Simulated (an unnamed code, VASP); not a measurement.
# Ag (Silver) in two plane-wave programs

One calculation is typed for both programs; each brings its own data sets. How far apart do they land? The cell is taken from a series of runs on this material, whose earlier steps may have relaxed, scaled, displaced or heated it; both programs get it as it stands.

Calculated with the unnamed code; plane waves, with VASP 6.6.1 beside it; RPBE.

**1. Set-up**

It takes space group Fm-3m (No. 225, cubic). The conventional cell has a = 4.224 Å, b = 4.224 Å, c = 4.224 Å, α = 90.00°, β = 90.00°, γ = 90.00°. Nearest to Ag lie 12 Ag at 2.99 Å.

Coordinates:

```cif
data_structure
_symmetry_space_group_name_H-M 'Fm-3m'
_symmetry_Int_Tables_number 225
_cell_length_a 4.2243
_cell_length_b 4.2243
_cell_length_c 4.2243
_cell_angle_alpha 90.000
_cell_angle_beta 90.000
_cell_angle_gamma 90.000
_cell_volume 75.38
loop_
_atom_site_label
_atom_site_type_symbol
_atom_site_symmetry_multiplicity
_atom_site_Wyckoff_symbol
_atom_site_fract_x
_atom_site_fract_y
_atom_site_fract_z
_atom_site_occupancy
Ag1 Ag 4 a 0.00000 0.00000 0.00000 1
```

**2. VASP: relaxation of cell and atoms, RPBE**

The relaxed volume is the usual yardstick between codes: in a stiff, nearly cubic crystal its relative difference is about their pressure difference at one cell divided by the bulk modulus.

Lines of VASP's logs that name or quote its potential files are left out.

Input file INCAR:

```
PREC     = Accurate       # precision mode
ENCUT    = 600            # plane-wave cutoff, eV
EDIFF    = 1E-7           # SCF threshold, eV
ISMEAR   = 0              # smearing method
SIGMA    = 0.1            # smearing width, eV
LREAL    = False          # projectors in reciprocal space
LASPH    = True           # aspherical terms in the spheres
NELM     = 60             # most SCF steps
ALGO     = Normal         # electronic algorithm
ISIF     = 3              # what is computed and relaxed
LWAVE    = False          # write WAVECAR
LCHARG   = False          # write CHGCAR
GGA      = RP             # functional
IBRION   = 2              # ionic algorithm
NSW      = 100            # ionic steps
EDIFFG   = -0.005         # ionic threshold
```

Input file POSCAR:

```
Ag
1.0
    0.0000000000      2.1121284175      2.1121284175
    2.1121284175      0.0000000000      2.1121284175
    2.1121284175      2.1121284175      0.0000000000
Ag
1
Direct
    0.0000000000      0.0000000000      0.0000000000
```

Input file KPOINTS:

```
Automatic mesh
0
Gamma
  20 20 20
```

The projector-augmented-wave data sets are Ag (PBE family, release 64).

The run is started by

```
$ mpirun -np 1 vasp_std > vasp.out
```

Numbers of over 12 decimals in the logs are rounded to 6 here.

What it wrote:

```text
[banner, memory and clock lines left out]
POSCAR found type information on POSCAR Ag
 POSCAR found :  1 types and       1 ions
|                                                                             |
|                                                                             |
|     You enforced a specific xc type in the INCAR file but a different       |
|     [... a line on the potential file left out ...]
|     I HOPE YOU KNOW WHAT YOU ARE DOING!                                     |
|                                                                             |

 LDA part: xc-table for (Slater+PW92), standard interpolation
 POSCAR, INCAR and KPOINTS ok, starting setup
 FFT: planning ... GRIDC
 FFT: planning ... GRID_SOFT
 FFT: planning ... GRID
 WAVECAR not read
 entering main loop
N       E                     dE             d eps       ncg     rms          rms(c)
DAV:   1     0.507120809707E+02    0.50712E+02   -0.61631E+03  4656   0.123E+03
DAV:   2    -0.191060056631E+01   -0.52623E+02   -0.50476E+02  4728   0.218E+02
DAV:   3    -0.237077429899E+01   -0.46017E+00   -0.46005E+00  5344   0.251E+01
DAV:   4    -0.237184511499E+01   -0.10708E-02   -0.10708E-02  5225   0.114E+00
DAV:   5    -0.237185359059E+01   -0.84756E-05   -0.84759E-05  5217   0.943E-02    0.387E+00
DAV:   6    -0.220669892007E+01    0.16515E+00   -0.81588E-01  4690   0.980E+00    0.276E+00
DAV:   7    -0.220329321601E+01    0.34057E-02   -0.71695E-03  4999   0.989E-01    0.159E+00
DAV:   8    -0.220231196542E+01    0.98125E-03   -0.11820E-03  4766   0.414E-01    0.582E-02
DAV:   9    -0.220232875679E+01   -0.16791E-04   -0.11189E-05  5439   0.343E-02    0.176E-02
DAV:  10    -0.220233933934E+01   -0.10583E-04   -0.91808E-06  5016   0.411E-02    0.338E-03
DAV:  11    -0.220233905360E+01    0.28574E-06   -0.99477E-08  4558   0.344E-03    0.561E-04
DAV:  12    -0.220233900212E+01    0.51481E-07   -0.11165E-08  2424   0.125E-03
   1 F= -.22023390E+01 E0= -.22017563E+01  d E =-.220234E+01
       N       E                     dE             d eps       ncg     rms          rms(c)
DAV:   1    -0.222910759810E+01   -0.26769E-01   -0.48613E-01  4688   0.851E+00    0.107E+00
DAV:   2    -0.220337753082E+01    0.25730E-01   -0.12249E-01  4673   0.375E+00    0.308E-01
DAV:   3    -0.220291351867E+01    0.46401E-03   -0.10018E-03  4704   0.316E-01    0.207E-01
DAV:   4    -0.220279220874E+01    0.12131E-03   -0.21339E-04  4893   0.142E-01    0.145E-02
DAV:   5    -0.220279189892E+01    0.30981E-06   -0.13604E-06  4862   0.123E-02    0.795E-03
DAV:   6    -0.220279249611E+01   -0.59719E-06   -0.56698E-07  5042   0.770E-03    0.553E-04
DAV:   7    -0.220279248661E+01    0.95092E-08   -0.44731E-09  2579   0.696E-04
   2 F= -.22027925E+01 E0= -.22022268E+01  d E =-.453484E-03
       N       E                     dE             d eps       ncg     rms          rms(c)
DAV:   1    -0.220367486199E+01   -0.88237E-03   -0.15971E-02  4685   0.155E+00    0.196E-01
DAV:   2    -0.220284367610E+01    0.83119E-03   -0.38305E-03  4676   0.668E-01    0.590E-02
DAV:   3    -0.220282436393E+01    0.19312E-04   -0.39742E-05  4705   0.628E-02    0.402E-02
DAV:   4    -0.220281567459E+01    0.86893E-05   -0.70115E-06  4909   0.263E-02    0.215E-03
DAV:   5    -0.220281572158E+01   -0.46990E-07   -0.10992E-07  3878   0.342E-03
   3 F= -.22028157E+01 E0= -.22022464E+01  d E =-.476719E-03
[... lines that VASP prints between these steps are left out, but for these:]
 reached required accuracy - stopping structural energy minimisation
```

From OUTCAR (step 2):

```text
 ion  position               nearest neighbor table
   1  0.000  0.000  0.000-

----------------------------------------------------------------------------------------

  volume of cell :      18.8448

  direct lattice vectors                    reciprocal lattice vectors
     0.000000000  2.112128418  2.112128418    -0.236728030  0.236728030  0.236728030
     2.112128418  0.000000000  2.112128418     0.236728030 -0.236728030  0.236728030
     2.112128418  2.112128418  0.000000000     0.236728030  0.236728030 -0.236728030

 Following reciprocal coordinates:
            Coordinates               Weight
  0.000000  0.000000  0.000000      1.000000
  0.050000  0.000000  0.000000      8.000000
  0.100000  0.000000  0.000000      8.000000
  0.150000  0.000000  0.000000      8.000000
  0.200000  0.000000  0.000000      8.000000
  0.250000  0.000000  0.000000      8.000000
  0.300000  0.000000  0.000000      8.000000
  0.350000  0.000000  0.000000      8.000000
  0.400000  0.000000  0.000000      8.000000
  0.450000  0.000000  0.000000      8.000000
  0.500000  0.000000  0.000000      4.000000
  0.050000  0.050000  0.000000      6.000000
  0.100000  0.050000  0.000000     24.000000
  0.150000  0.050000  0.000000     24.000000
  0.200000  0.050000  0.000000     24.000000
  0.250000  0.050000  0.000000     24.000000
  0.300000  0.050000  0.000000     24.000000
  0.350000  0.050000  0.000000     24.000000
  0.400000  0.050000  0.000000     24.000000
  0.450000  0.050000  0.000000     24.000000
  0.500000  0.050000  0.000000     24.000000
 -0.450000  0.050000  0.000000     24.000000
 -0.400000  0.050000  0.000000     24.000000
 -0.350000  0.050000  0.000000     24.000000
 [... further k-points ...]
   k-points           NKPTS =    256   k-points in BZ     NKDIM =    256   number of bands    NBANDS=      9
   number of dos      NEDOS =    301   number of ions     NIONS =      1
   total plane-waves  NPLWV =  13824
   dimension x,y,z NGX =    24 NGY =   24 NGZ =   24
   dimension x,y,z NGXF=    48 NGYF=   48 NGZF=   48
   ions per type =               1
[...]
k-point     5 :       0.2000    0.0000    0.0000
  band No.  band energies     occupation
      1       1.2803      2.00000
      2       2.8563      2.00000
      3       3.0454      2.00000
      4       3.0454      2.00000
      5       3.7567      2.00000
      6       3.7567      2.00000
      7      19.7760      0.00000
      8      23.8613      0.00000
      9      26.1854      0.00000

 k-point     6 :       0.2500    0.0000    0.0000
  band No.  band energies     occupation
      1       1.5537      2.00000
      2       3.0428      2.00000
      3       3.0428      2.00000
      4       3.1618      2.00000
      5       3.8559      2.00000
      6       3.8559      2.00000
      7      17.8930      0.00000
      8      23.6404      0.00000
      9      25.9533      0.00000

 k-point     7 :       0.3000    0.0000    0.0000
  band No.  band energies     occupation
      1       1.6413      2.00000
      2       3.0030      2.00000
      3       3.0030      2.00000
      4       3.8002      2.00000
      5       4.0012      2.00000
      6       4.0012      2.00000
      7      16.0323      0.00000
      8      23.3050      0.00000
      9      25.5860      0.00000

 [... further k-points ...]

------------------------ aborting loop because EDIFF is reached ----------------------------------------

  FORCE on cell =-STRESS in cart. coord.  units (eV):
  Direction    XX          YY          ZZ          XY          YZ          ZX
  --------------------------------------------------------------------------------------
  augment    91.97254    91.97254    91.97254     0.00000     0.00000     0.00000
  -------------------------------------------------------------------------------------
  Total        0.0011619      0.0011619      0.0011619      0.0000000      0.0000000      0.0000000
  in kB        0.0998364      0.0998364      0.0998364      0.0000000      0.0000000      0.0000000
  external PRESSURE =       0.0998364 kB  Pullay stress =       0.0000000 kB

 VOLUME and BASIS-vectors are now :
 -----------------------------------------------------------------------------
  energy-cutoff  :      600.00
  volume of cell :       18.65
      direct lattice vectors                 reciprocal lattice vectors
    -0.000000000  2.104712529  2.104712529    -0.237562134  0.237562134  0.237562134
     2.104712529 -0.000000000  2.104712529     0.237562134 -0.237562134  0.237562134
     2.104712529  2.104712529 -0.000000000     0.237562134  0.237562134 -0.237562134

 POSITION                                       TOTAL-FORCE (eV/Angst)
 -----------------------------------------------------------------------------------
      0.00000     -0.00000      0.00000         0.000000      0.000000     -0.000000
 -----------------------------------------------------------------------------------
    total drift:                               -0.000000     -0.000000      0.000000

  FREE ENERGIE OF THE ION-ELECTRON SYSTEM (eV)
  ---------------------------------------------------
  free  energy   TOTEN  =        -2.2028157216 eV

  energy  without entropy=       -2.2016771141  energy(sigma->0) =       -2.20224642

 reached required accuracy - stopping structural energy minimisation

[... 17 further parts left out ...]
```

CONTCAR:

```
Ag
   1.00000000000000
    -0.0000000000000000    2.1047125292965640    2.1047125292965640
     2.1047125292965640   -0.0000000000000000    2.1047125292965640
     2.1047125292965640    2.1047125292965640   -0.0000000000000000
  Ag
     1
Direct
     0.0000000000000000    0.0000000000000000    0.0000000000000000
```

**3. The unnamed code: relaxation of cell and atoms, RPBE**

The unnamed code runs on its default PAW (the set named soft_2) files.

The same cell, functional, mesh and smearing now go to the unnamed code, which takes its cutoff from its data sets.

Input file input.yaml:

```yaml
crystal:
  lattice:
    - [0.0, 2.1121284175, 2.1121284175]
    - [2.1121284175, 0.0, 2.1121284175]
    - [2.1121284175, 2.1121284175, 0.0]
  atoms:
    - { symbol: Ag, position: [0.0, 0.0, 0.0] }
kpoints:
  mp_grid: { grid: [20, 20, 20] }
hamiltonian:
  xc: rpbe
scf:
  occupations: { method: gaussian, width: 0.1 }
output:
  forces: true
  stress: true
  eigenvalues: true
  write_density: true
  write_potential: true
  elf: true
  volumetric_format: npy
relax:
  adjacent_minimum: "off"
  f_tol: 0.005
  max_steps: 80
  cell: { stress_tol: 0.05 }
```

The run is started by

```
$ dft run input.yaml --threads 4 --pin off --max-ram 7168MiB --backend cpu --events-out ev --progress --plain --runs-dir out
```

What it wrote:

```text
Engine: dft, x86_64-unknown-linux-gnu
Pseudopotentials: kind: paw
Pseudopotential: Ag, paw, valence charge 19, recommended cutoff 420 eV (normal), Ag.paw
Functional definition: RPBE
  parameter kappa = 0.804
  parameter beta = 0.066725
  exchange = rpbe_x(kappa = kappa, mu = beta*pi^2/3)
  correlation = pbe_c(beta = beta)
Crystal: 1 atoms, lattice volume = 18.845 Å³
Basis set: ecut = 420 eV, 339 PW (Γ), exchange–correlation on 40×40×40 points (8 copies of the dense FFT grid, shifted against one another)
Bands: 14, of which v1, the nominal top of the filled ones, is band 10 counted from 1 (9 counted from 0)
Symmetry: 48 space group operations
Space group: Fm-3m (ITA 225), of the structure as read, at distance tolerance 2.7e-5 Å
k-points: 256 of 8000
Non-local potential: Ag, projectors of the file, l = 0: 3, l = 1: 2, l = 2: 2, l = 3: 1
PAW form: soft (Blöchl's): semilocal exchange-correlation on the pseudo side does not see the compensation charge
PAW frozen core: Ag, regenerated for the run's functional, and the local potential with it (the file was generated under x = pbe(κ = 0.804, μ = 0.219515), c = pbe(β = 0.066725))
PAW one-centre angular grid: Ag, 590 points (default); XC on 64 Gauss nodes
Initial density: superposition of atomic densities (neutral atoms: chi_scale 0, normalization atom), corrected by the library's trained network
Initial wavefunctions: pseudopotential atomic-orbital guess
Functional: x = rpbe, c = pbe(β = 0.066725)
SCF iter   1: F=—  HF=-7598.545953 eV  |F-HF|=—  |Δ(HF+E_count)|=         —  Δρ=4.91e-3  dr2=4.19e-3  ethr=1.77e-3  ⟨swp⟩=4.8  Hψ=17828  notcnv=0
preconditioner: auto → none  [metal: Δε(μ)=0.114 eV  Ē_g=15.380 eV  σ=0.100 eV  W_gap=0.48  n_scr=8 (ndim 8)  ℏωp=28.4 eV  f_vac=0.000  D(μ)=0.23/eV (n_scr^D=0)  sad-step TF]
SCF iter   2: F=—  HF=-7598.545102 eV  |F-HF|=—  |Δ(HF+E_count)|=   8.51e-4  Δρ=1.55e-3  dr2=3.22e-4  ethr=2.20e-5  ⟨swp⟩=1.5  Hψ=6105  notcnv=0
SCF iter   3: F=—  HF=-7598.545077 eV  |F-HF|=—  |Δ(HF+E_count)|=   2.44e-5  Δρ=5.20e-4  dr2=1.34e-5  ethr=1.69e-6  ⟨swp⟩=2.4  Hψ=4757  notcnv=0
SCF iter   4: F=—  HF=-7598.545079 eV  |F-HF|=—  |Δ(HF+E_count)|=   1.94e-6  Δρ=5.71e-5  dr2=2.55e-7  ethr=7.08e-8  ⟨swp⟩=2.0  Hψ=5533  notcnv=0
iter 5 did not close the SCF: its close was put off for the readings that it lacked (scf_convergence_deferred on its scf_iter line)
SCF iter   5: F=-7598.545079 eV  HF=-7598.545079 eV  |F-HF|=1.02e-9  |Δ(HF+E_count)|=   3.43e-7  Δρ=4.96e-6  dr2=3.22e-9  ethr=1.34e-9  ⟨swp⟩=2.8  Hψ=5762  notcnv=0
SCF iter   6: F=-7598.545079 eV  HF=-7598.545079 eV  |F-HF|=8.09e-11  |Δ(HF+E_count)|=  5.49e-10  Δρ=8.37e-7  dr2=1.08e-10  ethr=1.70e-11  ⟨swp⟩=5.2  Hψ=17652  notcnv=0
SCF 1 converged in 6 iterations: F = -7598.545079 eV  dr2 = 1.08e-10
  greatest PAW one-centre occupation: 1.000 electrons in one spin orbital (limit 2), on the Ag atom at site 0 (counted from 0), in its partial waves of l = 0
relax step   1: F+E_penalty+E_count = -7598.54507935 eV  Δ(F+E_penalty+E_count) = +0.000e0 eV  max|allowed force component| = 0.000e0 eV/Å  Δτ_max = 0.0000 Å  P = -0.685 GPa  Ω = 18.845 Å³  (6 SCF iters, dr2 threshold 1.00e-7 eV, accepted)
[...]
relax step   2: F+E_penalty+E_count = -7598.54550812 eV  Δ(F+E_penalty+E_count) = -4.288e-4 eV  max|allowed force component| = 0.000e0 eV/Å  Δτ_max = 0.0000 Å  P = +0.285 GPa  Ω = 18.595 Å³  energy of the carried Pulay correction = +1.050e-4 eV  (4 SCF iters, dr2 threshold 1.00e-7 eV, accepted)
[...]
relax step   3: F+E_penalty+E_count = -7598.54554020 eV  Δ(F+E_penalty+E_count) = -3.209e-5 eV  max|allowed force component| = 0.000e0 eV/Å  Δτ_max = 0.0000 Å  P = -0.007 GPa  Ω = 18.668 Å³  energy of the carried Pulay correction = +7.426e-5 eV  (4 SCF iters, dr2 threshold 1.00e-7 eV, accepted)
[...]
relax step   4: F+E_penalty+E_count = -7598.54546654 eV  Δ(F+E_penalty+E_count) = +7.366e-5 eV  max|allowed force component| = 0.000e0 eV/Å  Δτ_max = 0.0000 Å  P = -0.004 GPa  Ω = 18.668 Å³  stress off target by 4.33e-3 GPa  SCF on the basis re-selected at this cell (its energy is not comparable with the rows above)  (5 SCF iters)
basis re-selected at this cell: Δ(F+E_penalty+E_count) = +7.366e-5 eV, ΔP = +0.003 GPa vs the last step (what re-selecting the basis moved, of the pressure what is left beyond the Pulay correction that the steps carried, after the strain that the cell walked since its last selection, with what the two solves' SCF thresholds leave and, on support functions, any second-order correction that the steps lacked; it is no measure of the basis error at this ecutwfc). This SCF's stress stands 4.33e-3 GPa from its target on what of the cell is left free (relax.cell.stress_tol is 5.00e-2 GPa) and its largest allowed force component is 0.00e0 eV/Å (relax.f_tol is 5.00e-3 eV/Å): [rest of the remark cut]
SCF converged after 5 iterations
Free energy (F): -7598.545467 eV
Harris-Foulkes:  -7598.545467 eV  (|F-HF|=1.82e-12)
Internal energy: -7598.544336 eV  (E = F + TS)
E sigma→0 (E₀):  -7598.544901 eV
Entropy (-TS):   -0.001130 eV (-1.130 meV/atom)
Fermi energy:    15.562866 eV
--- Per-component energies (eV) ---
  E_band       = -264.340197
  E_kinetic    = 526.619086
  E_local      = -2334.631783  (includes V_loc(G=0)·N_el)
  E_nonlocal   = 79.294067
  E_hartree    = 1055.027098
  E_xc         = -184.684296
  E_vxc        = -234.181825  (∫ρ·V_xc dr)
  E_paw        = -3910.153827  (= ΣΔE_a)
  E_vpaw       = -411.494270  (= ΣTr[D̂ρ^β])
  E_aug_tail   = 0.000326  (compensation charges beyond the density's cutoff)
  E_ewald      = -2829.904373
  E_core_change = -0.110634  (= ΣΔE_core)
  E_smearing   = -0.001130  (= −TS)
  E_closure    = 0.000000  (closes the sum)
  Σ components = -7598.545467   (vs F -7598.545467, Δ=0.00e0)
--- Forces (eV/Å), atoms counted from 1 ---
  atom   1  Ag    -0.00000000     0.00000000    -0.00000000
  max |Σ_I F_I| component: 4.52e-32 eV/Å
--- Stress (GPa, compression-positive) ---
       -0.004329       0.000000       0.000000
        0.000000      -0.004329      -0.000000
        0.000000      -0.000000      -0.004329
  P = ⅓ Tr σ = -0.0043 GPa (-0.043 kbar)
--- Band table (eV; the first three rows and the last of 256) ---
  k-point 0: bands = [... 6 lower, 11.0459, 11.0459, 11.9230, 11.9230, 31.2250, 34.3276, 34.3276, 34.3276]
  k-point 1: bands = [... 6 lower, 11.0649, 11.0649, 11.9159, 11.9159, 31.2204, 33.6360, 34.3390, 34.3390]
  k-point 2: bands = [... 6 lower, 11.1157, 11.1157, 11.9008, 11.9008, 30.9627, 32.4459, 34.3607, 34.3607]
  k-point 255: bands = [... 6 lower, 10.8313, 11.9419, 12.7790, 21.1920, 21.1920, 21.9761, 23.2425, 37.2068]
--- Relaxed structure (3 steps of the walk, 3 accepted, 1 SCFs on fresh bases) ---
  F+E_penalty+E_count = -7598.54546654 eV   max|allowed force component| = 0.000e0 eV/Å   (the final SCF, on the basis selected at the relaxed cell)
  cell:  # Å, volume = 18.6677 Å³
    - [0, 2.105492, 2.105492]
    - [2.105492, 0, 2.105492]
    - [2.105492, 2.105492, 0]
  atoms:
    - { symbol: Ag, position: [0.0, 0.0, 0.0] }
```

Elapsed: 3.4 s, on 4 threads of AMD EPYC 7R43 (Zen 3), shared host; peak memory 0.42 GiB.

The column dr2 measures how far the density is from self-consistency, as an energy; F and HF (Harris–Foulkes) agree once it is small.

**4. Side by side**

Known differences besides the potentials themselves: the data sets hold 19 valence electrons in the unnamed code (on its default PAW (the set named soft_2) files) and 11 in VASP; the cutoff is 420 eV in the unnamed code and 600 eV in VASP; the unnamed code makes its cores anew for this functional, VASP keeps those of its PBE data sets; the unnamed code adds a Pulay correction to the stress that steers its cell, VASP none. Total energies have different zeros and are not compared.

The two programs side by side:

```csv
quantity,unnamed code,VASP,difference
volume (Å³),18.67,18.65,+0.11 %
"edge a after relaxation, in the typed setting (Å)",2.978,2.977,+0.04 %
```

**5. Outcome**

| Quantity | Value |
| --- | --- |
| difference in volume (relaxation of cell and atoms, RPBE) | 0.11 % |

What this shows: The difference in volume is 0.11 % (relaxation of cell and atoms, RPBE), within the 1.2 % picked in this series as the mark of a large difference, as far as the stopping tolerances let one tell. The data sets hold unlike numbers of valence electrons (19 in the unnamed code and 11 in VASP), so part of the differences may come from the potentials. Such differences can come from data sets, numerical settings and the points named under the comparisons, not from the functional's error against experiment.

[Lines on the potential files, build, host, timing and source positions are cut from VASP's logs without a mark.]

[Logs are printed without paths, hosts, clocks, repeated set-up lines and the standing remarks that a program may print on its own settings, such as how far it seeks lower states.]

[Hosts, paths, dates, database ids (printed as entryN), source tags and the programs' standing remarks are cut or masked in the printed files.]

[VASP runs that did not converge can be left out without a line of their own.]
